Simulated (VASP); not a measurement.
# CaMg (P4/mmm) in VASP: single point with r2SCAN

Aim: the single point of CaMg with r2SCAN.

Everything below comes from runs of VASP 6.6.1. Logs are shortened: lines on timing, memory, paths and dates and some standing lists are left out, and cuts for length are marked.

## Step 1: The cell of the first run

Symmetry: P4/mmm, No. 123, tetragonal system. Conventional cell: a = 4.027 Å, b = 4.027 Å, c = 3.862 Å, α = 90.00°, β = 90.00°, γ = 90.00°. Within 4.5 Å of Ca (site symmetry 4/mmm) lie 8 Mg at 3.44 Å and 6 Ca at 3.86 to 4.03 Å. Within 4.5 Å of Mg (site symmetry 4/mmm) lie 8 Ca at 3.44 Å and 6 Mg at 3.86 to 4.03 Å.

## Step 2: Single point, r2SCAN

The input, POSCAR:

```
CaMg
1.0
    4.0273723800      0.0000000000      0.0000000000
    0.0000000000      4.0273723800      0.0000000000
    0.0000000000      0.0000000000      3.8616243500
Ca Mg
1 1
Direct
    0.0000000000      0.0000000000      0.5000000000
    0.5000000000      0.5000000000      0.0000000000
```

The input, INCAR.step1:

```
SYSTEM = CaMg
PREC = Accurate ; ENCUT = 520
ISMEAR = 0 ; SIGMA = 0.15
LREAL = .False. ; LASPH = .True.
NELM = 100 ; NBANDS = 13
GGA = PE ; ALGO = Normal
EDIFF = 1E-4 ; LWAVE = .True.
LCHARG = .False.
```

The input, INCAR.step2:

```
SYSTEM = CaMg
PREC = Accurate ; ENCUT = 520
EDIFF = 1E-6 ; ISMEAR = 0
SIGMA = 0.15 ; LREAL = .False.
LASPH = .True. ; NELM = 100
ALGO = Normal ; ISIF = 2
LWAVE = .False. ; LCHARG = .False.
METAGGA = R2SCAN ; LMIXTAU = .True.
NBANDS = 13 ; ISTART = 1
```

The input, KPOINTS:

```
Automatic mesh
0
Gamma
  12 12 12
  0 0 0
```

Potentials or basis: VASP PAW PBE potentials, release 64 (Ca_sv, Mg).

Launch:

```bash
$ cat potpaw_PBE.64/Ca_sv/POTCAR potpaw_PBE.64/Mg/POTCAR > POTCAR
$ cp INCAR.step1 INCAR
$ mpirun -np 1 vasp_std > vasp.out
$ cp INCAR.step2 INCAR
$ mpirun -np 1 vasp_std > vasp.out
```

OUTCAR:

```text
SYSTEM = CaMg
   PREC = Accurate
   ENCUT = 520
   EDIFF = 1E-6
   ISMEAR = 0
   LREAL = .False.
   LASPH = .True.
   NELM = 100
   ISIF = 2
   METAGGA = R2SCAN
   ISTART = 1

 ion  position               nearest neighbor table
   1  0.000  0.000  0.500-
   2  0.500  0.500  0.000-

  LATTYP: Found a simple tetragonal cell.
 ALAT       =     4.0273723800
 C/A-ratio  =     0.9588446227

  Lattice vectors:

 A1 = (   4.0273723800,   0.0000000000,   0.0000000000)
 A2 = (   0.0000000000,   4.0273723800,   0.0000000000)
 A3 = (   0.0000000000,   0.0000000000,   3.8616243500)

Analysis of symmetry for initial positions (statically):
=====================================================================
 Subroutine PRICEL returns:
 Original cell was already a primitive cell.

 Routine SETGRP: Setting up the symmetry group for a
 simple tetragonal supercell.

 Subroutine GETGRP returns: Found 16 space group operations
 (whereof 16 operations were pure point group operations)
 out of a pool of 16 trial point group operations.

The static configuration has the point symmetry D_4h.

Analysis of symmetry for dynamics (positions and initial velocities):
=====================================================================
 Subroutine PRICEL returns:
 Original cell was already a primitive cell.

 Routine SETGRP: Setting up the symmetry group for a
 simple tetragonal supercell.

 Subroutine GETGRP returns: Found 16 space group operations
 (whereof 16 operations were pure point group operations)
 out of a pool of 16 trial point group operations.

The dynamic configuration has the point symmetry D_4h.

 Subroutine INISYM returns: Found 16 space group operations
 (whereof 16 operations are pure point group operations),
 and found     1 'primitive' translations

----------------------------------------------------------------------------------------

                                     Primitive cell

  volume of cell :      62.6345

  direct lattice vectors                    reciprocal lattice vectors
     4.027372380  0.000000000  0.000000000     0.248300854  0.000000000  0.000000000
     0.000000000  4.027372380  0.000000000     0.000000000  0.248300854  0.000000000
     0.000000000  0.000000000  3.861624350     0.000000000  0.000000000  0.258958384

  length of vectors
     4.027372380  4.027372380  3.861624350     0.248300854  0.248300854  0.258958384

  position of ions in fractional coordinates (direct lattice)
     0.000000000  0.000000000  0.500000000
     0.500000000  0.500000000  0.000000000

  ion indices of the primitive-cell ions
   primitive index   ion index
                 1           1
                 2           2

----------------------------------------------------------------------------------------

 KPOINTS: Automatic mesh

Automatic generation of k-mesh.
 Grid dimensions read from file:
 generate k-points for:   12   12   12

 Generating k-lattice:

  Cartesian coordinates                     Fractional coordinates (reciprocal lattice)
     0.020691738  0.000000000  0.000000000     0.083333333  0.000000000  0.000000000
     0.000000000  0.020691738  0.000000000     0.000000000  0.083333333  0.000000000
     0.000000000  0.000000000  0.021579865     0.000000000  0.000000000  0.083333333

  Length of vectors
     0.020691738  0.020691738  0.021579865

  Shift w.r.t. Gamma in fractional coordinates (k-lattice)
     0.000000000  0.000000000  0.000000000

 Subroutine IBZKPT returns following result:
 ===========================================

 Found    196 irreducible k-points:

 Following reciprocal coordinates:
            Coordinates               Weight
  0.000000  0.000000  0.000000      1.000000
  0.083333  0.000000  0.000000      4.000000
  0.166667  0.000000  0.000000      4.000000
  0.250000  0.000000  0.000000      4.000000
  0.333333  0.000000  0.000000      4.000000
  0.416667  0.000000  0.000000      4.000000
[... 16 lines left out ...]
  0.333333  0.333333  0.000000      4.000000
  0.416667  0.333333  0.000000      8.000000
 [... further k-points ...]
   k-points           NKPTS =    196   k-points in BZ     NKDIM =    196   number of bands    NBANDS=     13
   number of dos      NEDOS =    301   number of ions     NIONS =      2
   total plane-waves  NPLWV =  27000
   dimension x,y,z NGX =    30 NGY =   30 NGZ =   30
   dimension x,y,z NGXF=    60 NGYF=   60 NGZF=   60
   ions per type =               1   1
   NGX,Y,Z   is equivalent  to a cutoff of  12.38, 12.38, 12.92 a.u.
   NGXF,Y,Z  is equivalent  to a cutoff of  24.77, 24.77, 25.83 a.u.
 SYSTEM =  CaMg
   PREC   = accura    normal or accurate (medium, high low for compatibility)
   ISTART =      1    job   : 0-new  1-cont  2-samecut
   ICHARG =      0    charge: 1-file 2-atom 10-const
   ISPIN  =      1    spin polarized calculation?
   LNONCOLLINEAR =      F non collinear calculations
   LSORBIT =      F    spin-orbit coupling
   LASPH  =      T    aspherical Exc in radial PAW
   ENCUT  =  520.0 eV  38.22 Ry    6.18 a.u.   7.49  7.49  7.18*2*pi/ulx,y,z
   NELM   =    100;   NELMIN=  2; NELMDL=  0     # of ELM steps
   EDIFF  = 0.1E-05   stopping-criterion for ELM
   LREAL  =      F    real-space projection
   EDIFFG = 0.1E-04   stopping-criterion for IOM
   NSW    =      0    number of steps for IOM
   IBRION =     -1    ionic relax: 0-MD 1-quasi-New 2-CG
   NFREE  =      0    steps in history (QN), initial steepest desc. (CG)
   ISIF   =      2    stress and relaxation
   ISYM   =      2    0-nonsym 1-usesym 2-fastsym
   POTIM  = 0.5000    time-step for ionic-motion
   TEBEG  =    0.0;   TEEND  =   0.0 temperature during run
   PSTRESS=    0.0 pullay stress
   NELECT =      12.0000    total number of electrons
   NUPDOWN=      -1.0000    fix difference up-down
   EMIN   =  10.00;   EMAX   =-10.00  energy-range for DOS
   EFERMI =   0.00;   METHOD = LEGACY
   ISMEAR =     0;   SIGMA  =   0.15  broadening in eV -4-tet -1-fermi 0-gaus
   EFERMI_NEDOS =   21; number of points for ismear=-14 and -15
   IALGO  =     38    algorithm
   IMIX   =      4    mixing-type and parameters
     AMIX     =   0.40;   BMIX     =  1.00
     AMIX_MAG =   1.60;   BMIX_MAG =  1.00
  volume/ion in A,a.u.               =      31.32       211.34
  Fermi-wavevector in a.u.,A,eV,Ry     =   0.943765  1.783458 12.118615  0.890693
  Thomas-Fermi vector in A             =   2.071505
   LORBIT       =      0    0 simple, 1 ext, 2 COOP (PROOUT), +10 PAW based schemes
   METAGGA = R2SCAN    functional components
   LHFCALC =     F    Hartree Fock is set to
   AEXX    =    0.0000 exact exchange contribution
   IVDW    =     0    specifies the selected vdW correction
   LEPSILON=     F    determine dielectric tensor
   LRPA    =     F    only Hartree local field effects (RPA)
 non-spin polarized calculation
 Gauss-broadening in eV      SIGMA  =   0.15
  energy-cutoff  :      520.00
  volume of cell :       62.63
 maximum number of plane-waves:      1715
 NGX is ok and might be reduce to    30
   NGX = 15   NGY = 15   NGZ = 15

 number of electron      12.0000000 magnetization

 Free energy of the ion-electron system (eV)
  ---------------------------------------------------
  ext. energy  EPLUGINS =         0.00000000
  ---------------------------------------------------
  free energy    TOTEN  =       -11.34105671 eV

  energy without entropy =      -11.32504626  energy(sigma->0) =      -11.33305149

 E-fermi :   2.1624     XC(G=0):  -8.6560

 val. band max:        2.1598863485   @ k =   0.3333   0.0833   0.3333
 cond. band min:       2.1814654084   @ k =   0.3333   0.2500   0.3333
 fundamental gap:      0.0215790599
 Fermi energy:         2.1624300799

 k-point     1 :       0.0000    0.0000    0.0000
  band No.  band energies     occupation
      1     -41.1026      2.00000
      2     -21.1980      2.00000
      3     -21.1980      2.00000
      4     -21.1935      2.00000
      5      -3.2743      2.00000
      6       3.3206      0.00000
      7       3.4309      0.00000
      8       6.1629      0.00000
      9       6.1629      0.00000
     10       6.3154      0.00000
     11       6.4760      0.00000
     12       6.4760      0.00000
     13       7.0072      0.00000

 k-point     2 :       0.0833    0.0000    0.0000
  band No.  band energies     occupation
      1     -41.1023      2.00000
      2     -21.2023      2.00000
      3     -21.1976      2.00000
      4     -21.1932      2.00000
      5      -3.2001      2.00000
      6       3.1695      0.00000
      7       3.4506      0.00000
      8       5.7751      0.00000
      9       6.0740      0.00000
     10       6.1996      0.00000
     11       6.4865      0.00000
     12       6.7526      0.00000
     13       7.3361      0.00000

 k-point     3 :       0.1667    0.0000    0.0000
  band No.  band energies     occupation
      1     -41.1017      2.00000
      2     -21.2140      2.00000
      3     -21.1966      2.00000
      4     -21.1922      2.00000
      5      -2.9794      2.00000
      6       2.6525      0.00000
      7       3.5652      0.00000
      8       5.3798      0.00000
      9       5.8175      0.00000
     10       6.0274      0.00000
     11       6.5155      0.00000
     12       7.2994      0.00000
     13       7.8793      0.00000
[... 305 lines left out ...]
 k-point    23 :       0.3333    0.3333    0.0000
  band No.  band energies     occupation
      1     -41.0975      2.00000
      2     -21.2405      2.00000
      3     -21.2393      2.00000
      4     -21.1857      2.00000
      5      -1.1197      2.00000
      6       1.7625      1.99984
      7       1.9167      1.97949
      8       4.0891      0.00000
      9       5.4907      0.00000
     10       5.7764      0.00000
     11       6.9814      0.00000
     12       7.2729      0.00000
     13       8.7635      0.00000

 k-point    24 :       0.4167    0.3333    0.0000
  band No.  band energies     occupation
      1     -41.0969      2.00000
      2     -21.2510      2.00000
      3     -21.2384      2.00000
      4     -21.1847      2.00000
      5      -0.6343      2.00000
      6       1.1067      2.00000
      7       2.2285      0.53357
      8       3.7221      0.00000
      9       5.4490      0.00000
     10       5.7561      0.00000
     11       7.0476      0.00000
     12       7.3859      0.00000
     13       8.4850      0.00000

 [... further k-points ...]
[... 5 lines left out ...]
  --------------------------------------------------------------------------------------
  -------------------------------------------------------------------------------------
  Total       -0.0725765     -0.0725765      0.1473195      0.0000000      0.0000000      0.0000000
  in kB       -1.8564917     -1.8564917      3.7684010      0.0000000      0.0000000      0.0000000
  external PRESSURE =       0.0184725 kB  Pullay stress =       0.0000000 kB

 VOLUME and BASIS-vectors are now :
 -----------------------------------------------------------------------------
  energy-cutoff  :      520.00
  volume of cell :       62.63
      direct lattice vectors                 reciprocal lattice vectors
     4.027372380  0.000000000  0.000000000     0.248300854  0.000000000  0.000000000
     0.000000000  4.027372380  0.000000000     0.000000000  0.248300854  0.000000000
     0.000000000  0.000000000  3.861624350     0.000000000  0.000000000  0.258958384

 POSITION                                       TOTAL-FORCE (eV/Angst)
 -----------------------------------------------------------------------------------
      0.00000      0.00000      1.93081         0.000000      0.000000      0.000000
      2.01369      2.01369      0.00000         0.000000      0.000000      0.000000
 -----------------------------------------------------------------------------------
    total drift:                                0.000000      0.000000      0.000000

  FREE ENERGIE OF THE ION-ELECTRON SYSTEM (eV)
  ---------------------------------------------------
  free  energy   TOTEN  =       -11.3410567103 eV

  energy  without entropy=      -11.3250462646  energy(sigma->0) =      -11.33305149
```

Wall time 3.2 min (1 thread of Intel Xeon 6975P-C (Granite Rapids), shared host); peak memory 0.31 GiB.

Results:

```yaml
Free_energy: -11.3411 eV
Pressure: 0.0 GPa
Band_gap_on_the_k_mesh: zero (band 6 reaches 3.32 eV, above the bottom of band 7 at 1.63 eV)
```

Caveat: the PAW data sets were made with another functional, which shifts forces and pressure a little.
